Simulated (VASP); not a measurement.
# Ta3Sb (series) (Pm-3n) in VASP: notebook

One crystal, Ta3Sb (series), is run at these levels: PBEsol; tasks: single point.

Everything below comes from runs of VASP 6.6.1. Logs are shortened: lines on timing, memory, paths and dates and some standing lists are left out, and cuts for length are marked.

## Step 1: The structure

Symmetry: Pm-3n, No. 223, cubic system. The conventional cell has a = 5.265 Å, b = 5.265 Å, c = 5.265 Å, α = 90.00°, β = 90.00°, γ = 90.00°. Around Ta (site symmetry -4m2) lie 2 Ta at 2.63 Å and 4 Sb at 2.94 Å. Sb (site symmetry m-3) has 12 Ta at 2.94 Å as nearest neighbours.

## Step 2: Single point, PBEsol

The input, INCAR:

```
SYSTEM = Ta3Sb
  PREC = Accurate
  ENCUT = 520
  EDIFF = 1E-6
  ISMEAR = 0
  SIGMA = 0.1
  LREAL = .False.
  LASPH = .True.
  NELM = 100
  ALGO = Normal
  ISIF = 2
  LWAVE = .False.
  LCHARG = .True.
  GGA = PS
  LELF = .True.
  LVHAR = .True.
  NBANDS = 48
```

The input, KPOINTS:

```
Automatic mesh
0
Gamma
  2 2 2
  0 0 0
```

The input, POSCAR:

```
Ta3Sb
1.0
    5.2650000000      0.0000000000      0.0000000000
    0.0000000000      5.2650000000      0.0000000000
    0.0000000000      0.0000000000      5.2650000000
Ta Sb
6 2
Direct
    0.2500000000      0.0000000000      0.5000000000
    0.5000000000      0.7500000000      0.0000000000
    0.7500000000      0.0000000000      0.5000000000
    0.5000000000      0.2500000000      0.0000000000
    0.0000000000      0.5000000000      0.7500000000
    0.0000000000      0.5000000000      0.2500000000
    0.0000000000      0.0000000000      0.0000000000
    0.5000000000      0.5000000000      0.5000000000
```

Potentials or basis: VASP PAW PBE potentials, release 64 (Ta_pv, Sb).

Started as:

```bash
$ cat potpaw_PBE.64/Ta_pv/POTCAR potpaw_PBE.64/Sb/POTCAR > POTCAR
$ mpirun -np 1 vasp_std > vasp.out
```

OUTCAR:

```text
SYSTEM = Ta3Sb
   PREC = Accurate
   ENCUT = 520
   EDIFF = 1E-6
   ISMEAR = 0
   LREAL = .False.
   LASPH = .True.
   NELM = 100
   ISIF = 2
   GGA = PS

 ion  position               nearest neighbor table
   1  0.250  0.000  0.500-   3 2.63   3 2.63   8 2.94   7 2.94   8 2.94   7 2.94   4 3.22   2 3.22
                             4 3.22   5 3.22   5 3.22   6 3.22   6 3.22   2 3.22
   2  0.500  0.750  0.000-   4 2.63   4 2.63   8 2.94   8 2.94   7 2.94   7 2.94   1 3.22   1 3.22
                             3 3.22   5 3.22   6 3.22   5 3.22   6 3.22   3 3.22
   3  0.750  0.000  0.500-   1 2.63   1 2.63   8 2.94   7 2.94   8 2.94   7 2.94   4 3.22   2 3.22
                             4 3.22   5 3.22   5 3.22   6 3.22   6 3.22   2 3.22
   4  0.500  0.250  0.000-   2 2.63   2 2.63   8 2.94   8 2.94   7 2.94   7 2.94   3 3.22   1 3.22
                             3 3.22   5 3.22   6 3.22   5 3.22   6 3.22   1 3.22
   5  0.000  0.500  0.750-   6 2.63   6 2.63   8 2.94   7 2.94   7 2.94   8 2.94   3 3.22   4 3.22
                             1 3.22   3 3.22   1 3.22   2 3.22   4 3.22   2 3.22
   6  0.000  0.500  0.250-   5 2.63   5 2.63   8 2.94   7 2.94   7 2.94   8 2.94   3 3.22   4 3.22
                             1 3.22   3 3.22   1 3.22   2 3.22   4 3.22   2 3.22
   7  0.000  0.000  0.000-   1 2.94   2 2.94   3 2.94   4 2.94   5 2.94   6 2.94   1 2.94   3 2.94
                             5 2.94   6 2.94   2 2.94   4 2.94
   8  0.500  0.500  0.500-   1 2.94   2 2.94   3 2.94   4 2.94   5 2.94   6 2.94   2 2.94   4 2.94
                             1 2.94   3 2.94   5 2.94   6 2.94

  LATTYP: Found a simple cubic cell.
 ALAT       =     5.2650000000

  Lattice vectors:

 A1 = (   5.2650000000,   0.0000000000,   0.0000000000)
 A2 = (   0.0000000000,   5.2650000000,   0.0000000000)
 A3 = (   0.0000000000,   0.0000000000,   5.2650000000)

Analysis of symmetry for initial positions (statically):
=====================================================================
 Subroutine PRICEL returns:
 Original cell was already a primitive cell.

 Routine SETGRP: Setting up the symmetry group for a
 simple cubic supercell.

 Subroutine GETGRP returns: Found 48 space group operations
 (whereof 24 operations were pure point group operations)
 out of a pool of 48 trial point group operations.

The static configuration has the point symmetry T_h .
 The point group associated with its full space group is O_h .

Analysis of symmetry for dynamics (positions and initial velocities):
=====================================================================
 Subroutine PRICEL returns:
 Original cell was already a primitive cell.

 Routine SETGRP: Setting up the symmetry group for a
 simple cubic supercell.

 Subroutine GETGRP returns: Found 48 space group operations
 (whereof 24 operations were pure point group operations)
 out of a pool of 48 trial point group operations.

The dynamic configuration has the point symmetry T_h .
 The point group associated with its full space group is O_h .

 Subroutine INISYM returns: Found 48 space group operations
 (whereof 24 operations are pure point group operations),
 and found     1 'primitive' translations

----------------------------------------------------------------------------------------

                                     Primitive cell

  volume of cell :     145.9470

  direct lattice vectors                    reciprocal lattice vectors
     5.265000000  0.000000000  0.000000000     0.189933523  0.000000000  0.000000000
     0.000000000  5.265000000  0.000000000     0.000000000  0.189933523  0.000000000
     0.000000000  0.000000000  5.265000000     0.000000000  0.000000000  0.189933523

  length of vectors
     5.265000000  5.265000000  5.265000000     0.189933523  0.189933523  0.189933523

  position of ions in fractional coordinates (direct lattice)
     0.250000000  0.000000000  0.500000000
     0.500000000  0.750000000  0.000000000
     0.750000000  0.000000000  0.500000000
     0.500000000  0.250000000  0.000000000
     0.000000000  0.500000000  0.750000000
     0.000000000  0.500000000  0.250000000
     0.000000000  0.000000000  0.000000000
     0.500000000  0.500000000  0.500000000

  ion indices of the primitive-cell ions
   primitive index   ion index
                 1           1
                 2           2
                 3           3
                 4           4
                 5           5
                 6           6
                 7           7
                 8           8

----------------------------------------------------------------------------------------

 KPOINTS: Automatic mesh

Automatic generation of k-mesh.
 Grid dimensions read from file:
 generate k-points for:    2    2    2

 Generating k-lattice:

  Cartesian coordinates                     Fractional coordinates (reciprocal lattice)
     0.094966762  0.000000000  0.000000000     0.500000000  0.000000000  0.000000000
     0.000000000  0.094966762  0.000000000     0.000000000  0.500000000  0.000000000
     0.000000000  0.000000000  0.094966762     0.000000000  0.000000000  0.500000000

  Length of vectors
     0.094966762  0.094966762  0.094966762

  Shift w.r.t. Gamma in fractional coordinates (k-lattice)
     0.000000000  0.000000000  0.000000000

 Subroutine IBZKPT returns following result:
 ===========================================

 Found      4 irreducible k-points:

 Following reciprocal coordinates:
            Coordinates               Weight
  0.000000  0.000000  0.000000      1.000000
  0.500000  0.000000  0.000000      3.000000
  0.500000  0.500000  0.000000      3.000000
  0.500000  0.500000  0.500000      1.000000
   k-points           NKPTS =      4   k-points in BZ     NKDIM =      4   number of bands    NBANDS=     48
   number of dos      NEDOS =    301   number of ions     NIONS =      8
   total plane-waves  NPLWV =  64000
   dimension x,y,z NGX =    40 NGY =   40 NGZ =   40
   dimension x,y,z NGXF=    80 NGYF=   80 NGZF=   80
   ions per type =               6   2
   NGX,Y,Z   is equivalent  to a cutoff of  12.63, 12.63, 12.63 a.u.
   NGXF,Y,Z  is equivalent  to a cutoff of  25.26, 25.26, 25.26 a.u.
 SYSTEM =  Ta3Sb
   PREC   = accura    normal or accurate (medium, high low for compatibility)
   ISTART =      0    job   : 0-new  1-cont  2-samecut
   ICHARG =      2    charge: 1-file 2-atom 10-const
   ISPIN  =      1    spin polarized calculation?
   LNONCOLLINEAR =      F non collinear calculations
   LSORBIT =      F    spin-orbit coupling
   LASPH  =      T    aspherical Exc in radial PAW
   ENCUT  =  520.0 eV  38.22 Ry    6.18 a.u.   9.79  9.79  9.79*2*pi/ulx,y,z
   NELM   =    100;   NELMIN=  2; NELMDL= -5     # of ELM steps
   EDIFF  = 0.1E-05   stopping-criterion for ELM
   LREAL  =      F    real-space projection
   EDIFFG = 0.1E-04   stopping-criterion for IOM
   NSW    =      0    number of steps for IOM
   IBRION =     -1    ionic relax: 0-MD 1-quasi-New 2-CG
   NFREE  =      0    steps in history (QN), initial steepest desc. (CG)
   ISIF   =      2    stress and relaxation
   ISYM   =      2    0-nonsym 1-usesym 2-fastsym
   POTIM  = 0.5000    time-step for ionic-motion
   TEBEG  =    0.0;   TEEND  =   0.0 temperature during run
   PSTRESS=    0.0 pullay stress
   NELECT =      76.0000    total number of electrons
   NUPDOWN=      -1.0000    fix difference up-down
   EMIN   =  10.00;   EMAX   =-10.00  energy-range for DOS
   EFERMI =   0.00;   METHOD = LEGACY
   ISMEAR =     0;   SIGMA  =   0.10  broadening in eV -4-tet -1-fermi 0-gaus
   EFERMI_NEDOS =   21; number of points for ismear=-14 and -15
   IALGO  =     38    algorithm
   IMIX   =      4    mixing-type and parameters
     AMIX     =   0.40;   BMIX     =  1.00
     AMIX_MAG =   1.60;   BMIX_MAG =  1.00
  volume/ion in A,a.u.               =      18.24       123.11
  Fermi-wavevector in a.u.,A,eV,Ry     =   1.317087  2.488933 23.602258  1.734717
  Thomas-Fermi vector in A             =   2.447153
   LORBIT       =      0    0 simple, 1 ext, 2 COOP (PROOUT), +10 PAW based schemes
   GGA     = PS    functional components
   LHFCALC =     F    Hartree Fock is set to
   AEXX    =    0.0000 exact exchange contribution
   IVDW    =     0    specifies the selected vdW correction
   LEPSILON=     F    determine dielectric tensor
   LRPA    =     F    only Hartree local field effects (RPA)
 non-spin polarized calculation
 Gauss-broadening in eV      SIGMA  =   0.10
  energy-cutoff  :      520.00
  volume of cell :      145.95
 maximum number of plane-waves:      3948
 NGX is ok and might be reduce to    40
   NGX = 19   NGY = 19   NGZ = 19

 number of electron      75.9999989 magnetization

 Free energy of the ion-electron system (eV)
  ---------------------------------------------------
  ext. energy  EPLUGINS =         0.00000000
  ---------------------------------------------------
  free energy    TOTEN  =       -84.46119027 eV

  energy without entropy =      -84.42596512  energy(sigma->0) =      -84.44357770

 E-fermi :   7.8045     XC(G=0): -12.5142

 val. band max:        7.7457051267   @ k =   0.5000   0.5000   0.0000
 cond. band min:       7.8597021562   @ k =   0.0000   0.0000   0.0000
 fundamental gap:      0.1139970295
 Fermi energy:         7.8044529446

 k-point     1 :       0.0000    0.0000    0.0000
  band No.  band energies     occupation
      1     -27.1885      2.00000
      2     -27.1885      2.00000
      3     -27.0644      2.00000
      4     -26.6309      2.00000
      5     -26.6309      2.00000
      6     -26.6309      2.00000
[... 40 lines left out ...]
     47      11.9754      0.00000
     48      12.0315      0.00000

 k-point     2 :       0.5000    0.0000    0.0000
  band No.  band energies     occupation
      1     -27.1624      2.00000
      2     -27.1624      2.00000
      3     -26.6175      2.00000
      4     -26.6175      2.00000
      5     -26.4575      2.00000
      6     -26.4575      2.00000
[... 40 lines left out ...]
     47      10.7883      0.00000
     48      10.7883      0.00000

 k-point     3 :       0.5000    0.5000    0.0000
  band No.  band energies     occupation
      1     -27.1672      2.00000
      2     -26.5647      2.00000
      3     -26.5647      2.00000
      4     -26.5247      2.00000
      5     -26.4292      2.00000
      6     -26.4292      2.00000
[... 40 lines left out ...]
     47      10.3751      0.00000
     48      10.7294      0.00000

 k-point     4 :       0.5000    0.5000    0.5000
  band No.  band energies     occupation
      1     -26.5725      2.00000
      2     -26.5725      2.00000
      3     -26.4707      2.00000
      4     -26.4707      2.00000
      5     -26.4707      2.00000
      6     -26.4707      2.00000
[... 40 lines left out ...]
     47      10.4743      0.00000
     48      10.4743      0.00000

------------------------ aborting loop because EDIFF is reached ----------------------------------------

  FORCE on cell =-STRESS in cart. coord.  units (eV):
  Direction    XX          YY          ZZ          XY          YZ          ZX
  --------------------------------------------------------------------------------------
  -------------------------------------------------------------------------------------
  Total       -0.3013237     -0.3013237     -0.3013237     -0.0000000      0.0000000      0.0000000
  in kB       -3.3078727     -3.3078727     -3.3078727     -0.0000000      0.0000000      0.0000000
  external PRESSURE =      -3.3078727 kB  Pullay stress =       0.0000000 kB

 VOLUME and BASIS-vectors are now :
 -----------------------------------------------------------------------------
  energy-cutoff  :      520.00
  volume of cell :      145.95
      direct lattice vectors                 reciprocal lattice vectors
     5.265000000  0.000000000  0.000000000     0.189933523  0.000000000  0.000000000
     0.000000000  5.265000000  0.000000000     0.000000000  0.189933523  0.000000000
     0.000000000  0.000000000  5.265000000     0.000000000  0.000000000  0.189933523

 POSITION                                       TOTAL-FORCE (eV/Angst)
 -----------------------------------------------------------------------------------
      1.31625      0.00000      2.63250         0.000000      0.000000     -0.000000
      2.63250      3.94875      0.00000        -0.000000      0.000000      0.000000
      3.94875      0.00000      2.63250        -0.000000     -0.000000     -0.000000
      2.63250      1.31625      0.00000         0.000000      0.000000      0.000000
      0.00000      2.63250      3.94875        -0.000000      0.000000     -0.000000
      0.00000      2.63250      1.31625        -0.000000     -0.000000      0.000000
      0.00000      0.00000      0.00000        -0.000000      0.000000     -0.000000
      2.63250      2.63250      2.63250        -0.000000      0.000000     -0.000000
 -----------------------------------------------------------------------------------
    total drift:                               -0.000000     -0.000000      0.000000

  FREE ENERGIE OF THE ION-ELECTRON SYSTEM (eV)
  ---------------------------------------------------
  free  energy   TOTEN  =       -84.4611902739 eV

  energy  without entropy=      -84.4259651176  energy(sigma->0) =      -84.44357770
```

Wall time 31 s (1 thread of Intel Xeon Platinum 8259CL at 2.50GHz (Skylake/Cascade Lake), shared host); peak memory 0.24 GiB.

Results:

* Free energy: -84.4612 eV
* Pressure: -0.3 GPa
* Band gap on the k mesh: none (metal or under the smearing width)

Caveat: the k mesh is coarse (spacing up to 0.60 Å⁻¹), so the values aren't converged; the PAW data sets were made with another functional, which shifts forces and pressure a little. The run has no spin-orbit coupling, so splittings on Sb, Ta are missing.

## Step 3: Single point, PBEsol

The input, INCAR:

```
SYSTEM = Ta3Sb
PREC = Accurate
ENCUT = 520
EDIFF = 1E-6
ISMEAR = 0
SIGMA = 0.1
LREAL = .FALSE.
LASPH = .TRUE.
NELM = 100
ALGO = Fast
ISIF = 2
LWAVE = .FALSE.
LCHARG = .TRUE.
GGA = PS
LELF = .TRUE.
LVHAR = .TRUE.
NBANDS = 48
```

The input, KPOINTS:

```
Automatic mesh
0
G
  4 4 4
  0 0 0
```

POSCAR is that of step 2.

Potentials or basis: VASP PAW PBE potentials, release 64 (Ta_pv, Sb).

Started as:

```bash
$ cat potpaw_PBE.64/Ta_pv/POTCAR potpaw_PBE.64/Sb/POTCAR > POTCAR
$ mpirun -np 1 vasp_std > vasp.out
```

It took 75 s on 1 thread of Intel Xeon Platinum 8259CL at 2.50GHz (Skylake/Cascade Lake), shared host; peak memory 0.26 GiB.

Results (log left out):

| Property | Result |
| --- | --- |
| Free energy | -85.6231 eV |
| Pressure | -2.7 GPa |
| Band gap on the k mesh | none (metal or under the smearing width) |

Levels at points of the mesh, in eV from the Fermi level:
```tsv
k point	band 35	band 36	band 37	band 38	band 39	band 40	band 41	band 42
(0.00, 0.00, 0.00)	-1.04	-1.04	-0.29	-0.29	0.15	2.70	2.70	2.70
(0.50, 0.00, 0.00)	-1.26	-1.26	-1.06	-1.06	1.43	1.43	2.33	2.33
(0.50, 0.50, 0.00)	-0.33	0.06	0.06	0.36	0.40	0.40	0.53	0.62
(0.50, 0.50, 0.50)	-0.26	-0.26	-0.21	-0.21	-0.21	-0.21	-0.21	-0.21
```

Caveat: the PAW data sets were made with another functional, which shifts forces and pressure a little. The run has no spin-orbit coupling, so splittings on Sb, Ta are missing.
